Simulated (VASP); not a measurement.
**A VASP study of Ba3Cr2O8 (PBEsol + U): structure first, properties next**

How well does PBEsol + U reproduce what experiment finds for Ba3Cr2O8? The cell is relaxed first, and properties follow on it. The steps: full relaxation (PBEsol + U), density, ELF and potential (PBEsol + U), bands along the symmetry lines (PBEsol + U), total and projected DOS (PBEsol + U), independent-particle dielectric function (PBEsol + U) and electric field gradients (PBEsol + U). The start is a cell from a database of measured crystal structures.

Main program and level: VASP 6.6.1; PBEsol, DFT+U (Cr d 4 eV), spin-polarised from a ferromagnetic start; plane waves and PAW (Ba_sv, Cr_pv, O).

**Measured values to reproduce.**

For Ba3Cr2O8, rhombohedral R-3m, hexagonal axes (15 g powder, 4 K), “Weakly coupled s = 1/2 quantum spin singlets in Ba3Cr2O8” (2008, arxiv:0809.5069) gives, by powder neutron diffraction, Rietveld: lattice constant a (a, hexagonal setting) 5.72077 ± 8e-05 Å [refined in average R-3m cell at low temperature despite local Jahn-Teller distortion …]; lattice constant c (c, hexagonal setting) 21.3586 ± 0.00037 Å [refined in average R-3m cell at low temperature despite local Jahn-Teller distortion …].

### 1. The structure

Before any relaxation, the start is as follows. It takes space group R-3m (No. 166, trigonal). The conventional cell has a = 5.745 Å, b = 5.745 Å, c = 21.388 Å, α = 90.00°, β = 90.00°, γ = 120.00°. Nearest to Ba lie 12 O at 2.76 to 3.32 Å. Nearest to Ba lie 10 O at 2.63 to 2.93 Å. Nearest to Cr lie 4 O at 1.68 to 1.71 Å. Nearest to O lie 1 Cr at 1.71 Å and 4 Ba at 2.76 to 2.93 Å. Nearest to O lie 1 Cr at 1.68 Å and 4 Ba at 2.63 to 3.32 Å. Farther neighbours and most contacts between anions are not listed.

Structure file:

```xyz
13
Lattice="-2.8725 4.9753 0.0000 2.8725 4.9753 0.0000 -2.8725 -1.6584 -7.1294" Properties=species:S:1:pos:R:3 pbc="T T T"
Ba    0.0000    0.0000    0.0000
Ba    0.0000    3.3169   -2.7251
Ba   -2.8725    4.9753   -4.4044
Cr   -2.8725    1.6584   -5.5529
Cr    0.0000    6.6338   -1.5765
O    -1.4795    0.8542   -2.1664
O    -2.8725    3.2670   -2.1664
O    -1.3930    5.8295   -2.1664
O    -1.3930    7.4380   -4.9630
O    -1.4795    2.4627   -4.9630
O     0.0000    5.0252   -4.9630
O     0.0000    3.3169   -0.0987
O    -2.8725    4.9753   -7.0308
```

### 2. Full relaxation (PBEsol + U)

The start need not lie at this functional's minimum. ISIF = 3 frees volume, shape and positions, and EDIFFG sets the threshold on forces and stress at which the search stops. PBEsol restores the gradient expansion of exchange and is tuned for the cells of solids. A Hubbard U penalises fractional filling of the localised shell, which semilocal functionals favour.

File INCAR:

```
SYSTEM = Ba3Cr2O8
PREC = Accurate
ENCUT = 520
EDIFF = 1E-06
NELM = 100
ISMEAR = 0
SIGMA = 0.05
LREAL = .FALSE.
ALGO = Normal
GGA = PS
NBANDS = 74
ISPIN = 2
MAGMOM = 0 0 0 3 3 0 0 0 0 0 0 0 0
LDAU = .TRUE.
LDAUTYPE = 2
LDAUL = -1 2 -1
LDAUU = 0 4 0
LDAUJ = 0 0 0
LDAUPRINT = 1
LASPH = .TRUE.
LMAXMIX = 4
LORBIT = 11
LWAVE = .FALSE.
LCHARG = .FALSE.
KPAR = 8
IBRION = 2
NSW = 60
ISIF = 3
EDIFFG = -0.01
```

File POSCAR:

```
Ba3Cr2O8
1.0
   -2.8725000000      4.9753159447      0.0000000000
    2.8725000000      4.9753159447      0.0000000000
   -2.8725000000     -1.6584386482     -7.1294333333
Ba Cr O
3 2 8
Direct
    0.0000000000      0.0000000000      0.0000000000
    0.2059240000      0.5881520000      0.3822280000
    0.7940760000      0.4118480000      0.6177720000
    0.4070420000      0.1859160000      0.7788740000
    0.5929580000      0.8140840000      0.2211260000
    0.2420700000      0.0309000000      0.3038700000
    0.7270300000      0.0309000000      0.3038700000
    0.7270300000      0.5459400000      0.3038700000
    0.7579300000      0.9691000000      0.6961300000
    0.2729700000      0.4540600000      0.6961300000
    0.2729700000      0.9691000000      0.6961300000
    0.3287200000      0.3425600000      0.0138400000
    0.6712800000      0.6574400000      0.9861600000
```

File KPOINTS:

```
Automatic mesh
0
Gamma
6 6 6
0 0 0
```

Potentials, in the order of the species: Ba_sv, Cr_pv and O (PBE family, release 64).

Started as:

```sh
$ mpirun -np 8 vasp_std
```

The log of the run:

```text
[banner, memory and clock lines left out]
running    8 mpi-ranks, on    1 nodes
 distrk:  each k-point on    1 cores,    8 groups
 distr:  one band on    1 cores,    1 groups

 POSCAR found type information on POSCAR BaCrO
 POSCAR found :  3 types and      13 ions
|                                                                             |
|           W    W    AA    RRRRR   N    N  II  N    N   GGGG   !!!           |
|           W    W   A  A   R    R  NN   N  II  NN   N  G    G  !!!           |
|           W    W  A    A  R    R  N N  N  II  N N  N  G       !!!           |
|           W WW W  AAAAAA  RRRRR   N  N N  II  N  N N  G  GGG   !            |
|           WW  WW  A    A  R   R   N   NN  II  N   NN  G    G                |
|           W    W  A    A  R    R  N    N  II  N    N   GGGG   !!!           |
|                                                                             |
|     For optimal performance we recommend to set                             |
|       NCORE = 2 up to number-of-cores-per-socket                            |
|     NCORE specifies how many cores store one orbital (NPAR=cpu/NCORE).      |
|     This setting can greatly improve the performance of VASP for DFT.       |
|     The default, NCORE=1 might be grossly inefficient on modern             |
|     multi-core architectures or massively parallel machines. Do your        |
|     Unfortunately you need to use the default for GW and RPA                |
|     calculations (for HF NCORE is supported but not extensively tested      |
|     yet).                                                                   |
|                                                                             |

|                                                                             |
|               ----> ADVICE to this user running VASP <----                  |
|                                                                             |
|     You enforced a specific xc type in the INCAR file but a different       |
|     [... a line on the potential file left out ...]
|     I HOPE YOU KNOW WHAT YOU ARE DOING!                                     |
|                                                                             |

 LDA part: xc-table for (Slater+PW92), standard interpolation
 POSCAR, INCAR and KPOINTS ok, starting setup
 FFT: planning ... GRIDC
 FFT: planning ... GRID_SOFT
 FFT: planning ... GRID
 WAVECAR not read
 entering main loop
       N       E                     dE             d eps       ncg     rms          rms(c)
DAV:   1     0.979216302770E+03    0.97922E+03   -0.51969E+04  9584   0.136E+03
DAV:   2    -0.247106581076E+02   -0.10039E+04   -0.94538E+03 10858   0.363E+02
DAV:   3    -0.114454884182E+03   -0.89744E+02   -0.88445E+02 11680   0.120E+02
DAV:   4    -0.117214521088E+03   -0.27596E+01   -0.27393E+01 13510   0.189E+01
DAV:   5    -0.117303284916E+03   -0.88764E-01   -0.88677E-01 13304   0.303E+00    0.639E+01
DAV:   6    -0.114531390206E+03    0.27719E+01   -0.21777E+02 12288   0.847E+01    0.586E+01
DAV:   7    -0.964170602075E+02    0.18114E+02   -0.14627E+02 11004   0.889E+01    0.253E+01
DAV:   8    -0.927037996716E+02    0.37133E+01   -0.19233E+01 11648   0.200E+01    0.784E+00
DAV:   9    -0.923032652651E+02    0.40053E+00   -0.14838E+00 13800   0.636E+00    0.388E+00
DAV:  10    -0.922957702149E+02    0.74951E-02   -0.20353E-01 11630   0.193E+00    0.212E+00
DAV:  11    -0.922957707941E+02   -0.57922E-06   -0.12922E-01 12088   0.230E+00    0.966E-01
DAV:  12    -0.922906442579E+02    0.51265E-02   -0.20739E-02 12092   0.993E-01    0.331E-01
DAV:  13    -0.922903878218E+02    0.25644E-03   -0.20754E-03 12252   0.224E-01    0.196E-01
DAV:  14    -0.922903166656E+02    0.71156E-04   -0.98769E-04 12182   0.179E-01    0.782E-02
DAV:  15    -0.922903338538E+02   -0.17188E-04   -0.14052E-04 12958   0.563E-02    0.455E-02
DAV:  16    -0.922903464824E+02   -0.12629E-04   -0.27974E-05 13292   0.292E-02    0.184E-02
DAV:  17    -0.922903509506E+02   -0.44682E-05   -0.11057E-05 11344   0.143E-02    0.810E-03
DAV:  18    -0.922903510991E+02   -0.14855E-06   -0.18589E-06  9372   0.753E-03
   1 F= -.92290351E+02 E0= -.92281696E+02  d E =-.922904E+02  mag=     2.0001
 curvature:   0.00 expect dE= 0.000E+00 dE for cont linesearch  0.000E+00
 trial: gam= 0.00000 g(F)=  0.806E-01 g(S)=  0.734E-02 ort = 0.000E+00 (trialstep = 0.100E+01)
 search vector abs. value=  0.879E-01
 bond charge predicted
       N       E                     dE             d eps       ncg     rms          rms(c)
DAV:   1    -0.921070706084E+02    0.18328E+00   -0.20960E+01 11234   0.319E+01    0.228E+00
DAV:   2    -0.922637682212E+02   -0.15670E+00   -0.16988E+00 10384   0.572E+00    0.293E+00
DAV:   3    -0.922620491236E+02    0.17191E-02   -0.29258E-02 12718   0.731E-01    0.242E+00
DAV:   4    -0.922643471726E+02   -0.22980E-02   -0.44736E-02 12634   0.129E+00    0.186E+00
DAV:   5    -0.922527973278E+02    0.11550E-01   -0.31793E-02 12058   0.134E+00    0.448E-01
DAV:   6    -0.922524467402E+02    0.35059E-03   -0.70242E-03 11124   0.407E-01    0.249E-01
DAV:   7    -0.922522254780E+02    0.22126E-03   -0.87489E-04 12186   0.198E-01    0.131E-01
DAV:   8    -0.922521983667E+02    0.27111E-04   -0.18089E-04 11786   0.726E-02    0.496E-02
DAV:   9    -0.922521935903E+02    0.47764E-05   -0.11462E-04 11818   0.441E-02    0.157E-02
DAV:  10    -0.922521935299E+02    0.60421E-07   -0.93986E-06 11056   0.133E-02
   2 F= -.92252194E+02 E0= -.92243472E+02  d E =0.381576E-01  mag=     2.0000
[... from here on, the cycles between the ionic steps are left out ...]
   3 F= -.92304645E+02 E0= -.92295956E+02  d E =-.142943E-01  mag=     2.0000
   4 F= -.92309674E+02 E0= -.92301055E+02  d E =-.502899E-02  mag=     2.0000
   5 F= -.92309695E+02 E0= -.92301071E+02  d E =-.504914E-02  mag=     2.0000
   6 F= -.92310717E+02 E0= -.92302124E+02  d E =-.102284E-02  mag=     2.0000
   7 F= -.92311276E+02 E0= -.92302671E+02  d E =-.158116E-02  mag=     2.0000
   8 F= -.92311273E+02 E0= -.92302668E+02  d E =-.157805E-02  mag=     2.0000
   9 F= -.92311456E+02 E0= -.92302855E+02  d E =-.183224E-03  mag=     2.0000
  10 F= -.92311521E+02 E0= -.92302923E+02  d E =-.247977E-03  mag=     2.0000
  11 F= -.92311554E+02 E0= -.92302956E+02  d E =-.330465E-04  mag=     2.0000
  12 F= -.92311557E+02 E0= -.92302959E+02  d E =-.362899E-04  mag=     2.0000
 curvature:  -0.43 expect dE=-0.382E-04 dE for cont linesearch -0.447E-08
 trial: gam= 0.91357 g(F)=  0.671E-04 g(S)=  0.227E-04 ort = 0.108E-05 (trialstep = 0.559E+00)
 search vector abs. value=  0.185E-03
 bond charge predicted
       N       E                     dE             d eps       ncg     rms          rms(c)
DAV:   1    -0.923116351576E+02   -0.78110E-04   -0.11369E-02 12776   0.855E-01    0.879E-02
DAV:   2    -0.923116388031E+02   -0.36455E-05   -0.89102E-04  9934   0.182E-01    0.890E-02
DAV:   3    -0.923115957898E+02    0.43013E-04   -0.20807E-04 10648   0.118E-01    0.343E-02
DAV:   4    -0.923115867819E+02    0.90080E-05   -0.37418E-05 11492   0.386E-02    0.106E-02
DAV:   5    -0.923115862468E+02    0.53505E-06   -0.25804E-06  9988   0.822E-03
  13 F= -.92311586E+02 E0= -.92302985E+02  d E =-.293750E-04  mag=     2.0000
 trial-energy change:   -0.000029  1 .order   -0.000028   -0.000051   -0.000006
 step:   0.6292(harm=  0.6292)  dis= 0.00073  next Energy=   -92.311585 (dE=-0.286E-04)
 reached required accuracy - stopping structural energy minimisation
```

Wall time 18 min (8 MPI ranks of AMD EPYC 9R45, shared host); peak memory 7.4 GiB.

Lines that name or quote the potential files are left out of all logs, and their timing lines are given in words.

(Continued in part 2 of 8.)

[Lines on the potential files, build, host, timing and source positions are cut from VASP's logs without a mark.]

[Logs are printed without paths, hosts, clocks, repeated set-up lines and the standing remarks that a program may print on its own settings, such as how far it seeks lower states.]

[Hosts, paths, dates, database ids (printed as entryN), source tags and the programs' standing remarks are cut or masked in the printed files.]

[A measured line is paired with the nearest computed mode of its activity, which favours agreement.]

[In band tables of VASP the shares of atoms and orbitals are scaled to a sum of 1 inside the atoms' spheres.]
